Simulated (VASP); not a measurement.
**Na2CdSn: equation of state with PBE**

Crystal: Na2CdSn.

```
Sn Cd Na
1.0
     4.99000    0.00000    0.00000
    -2.49500    4.32147    0.00000
     0.00000    0.00000   10.11100
Sn Cd Na
2 2 4
Cartesian
  2.4950 1.4405 2.5278
  0.0000 2.8810 7.5833
  0.0000 0.0000 7.5833
  0.0000 0.0000 2.5278
  2.4950 1.4405 5.8806
  0.0000 2.8810 0.8251
  2.4950 1.4405 9.2859
  0.0000 2.8810 4.2304
```

```
Program                : VASP 6.6.1
Task                   : equation of state
Functional             : PBE
Potentials or basis    : VASP PAW PBE potentials, release 64 (Sn_d, Cd, Na_pv)
Cutoff                 : 520 eV
k mesh                 : 6 × 6 × 3
Occupations            : fermi-dirac, width 0.05 eV
Spin                   : no spin polarisation
Further INCAR settings : ALGO = Normal; EDIFF = 1e-07; NBANDS = 50
```

- Equilibrium volume: 28.48 Å³/atom
- Bulk modulus at fixed shape and positions: 22 GPa
- Pressure derivative of the bulk modulus: 5.4 (rough: it moves with the points fitted)

Energy against volume, from the lowest point:
```tsv
volume (Å³/atom)	energy (meV/atom)
25.619	24.27
26.164	15.16
26.709	8.48
27.254	3.90
27.799	1.14
28.345	0.00
28.890	0.39
```

All runs of the series together: 18 min on 1 thread of Intel(R) Xeon(R) Platinum 8488C (Sapphire Rapids) (shared host).

Caveat: the cell was scaled at fixed shape and fractional positions, which overstates the stiffness of a crystal with free parameters, most of all of layers and chains.
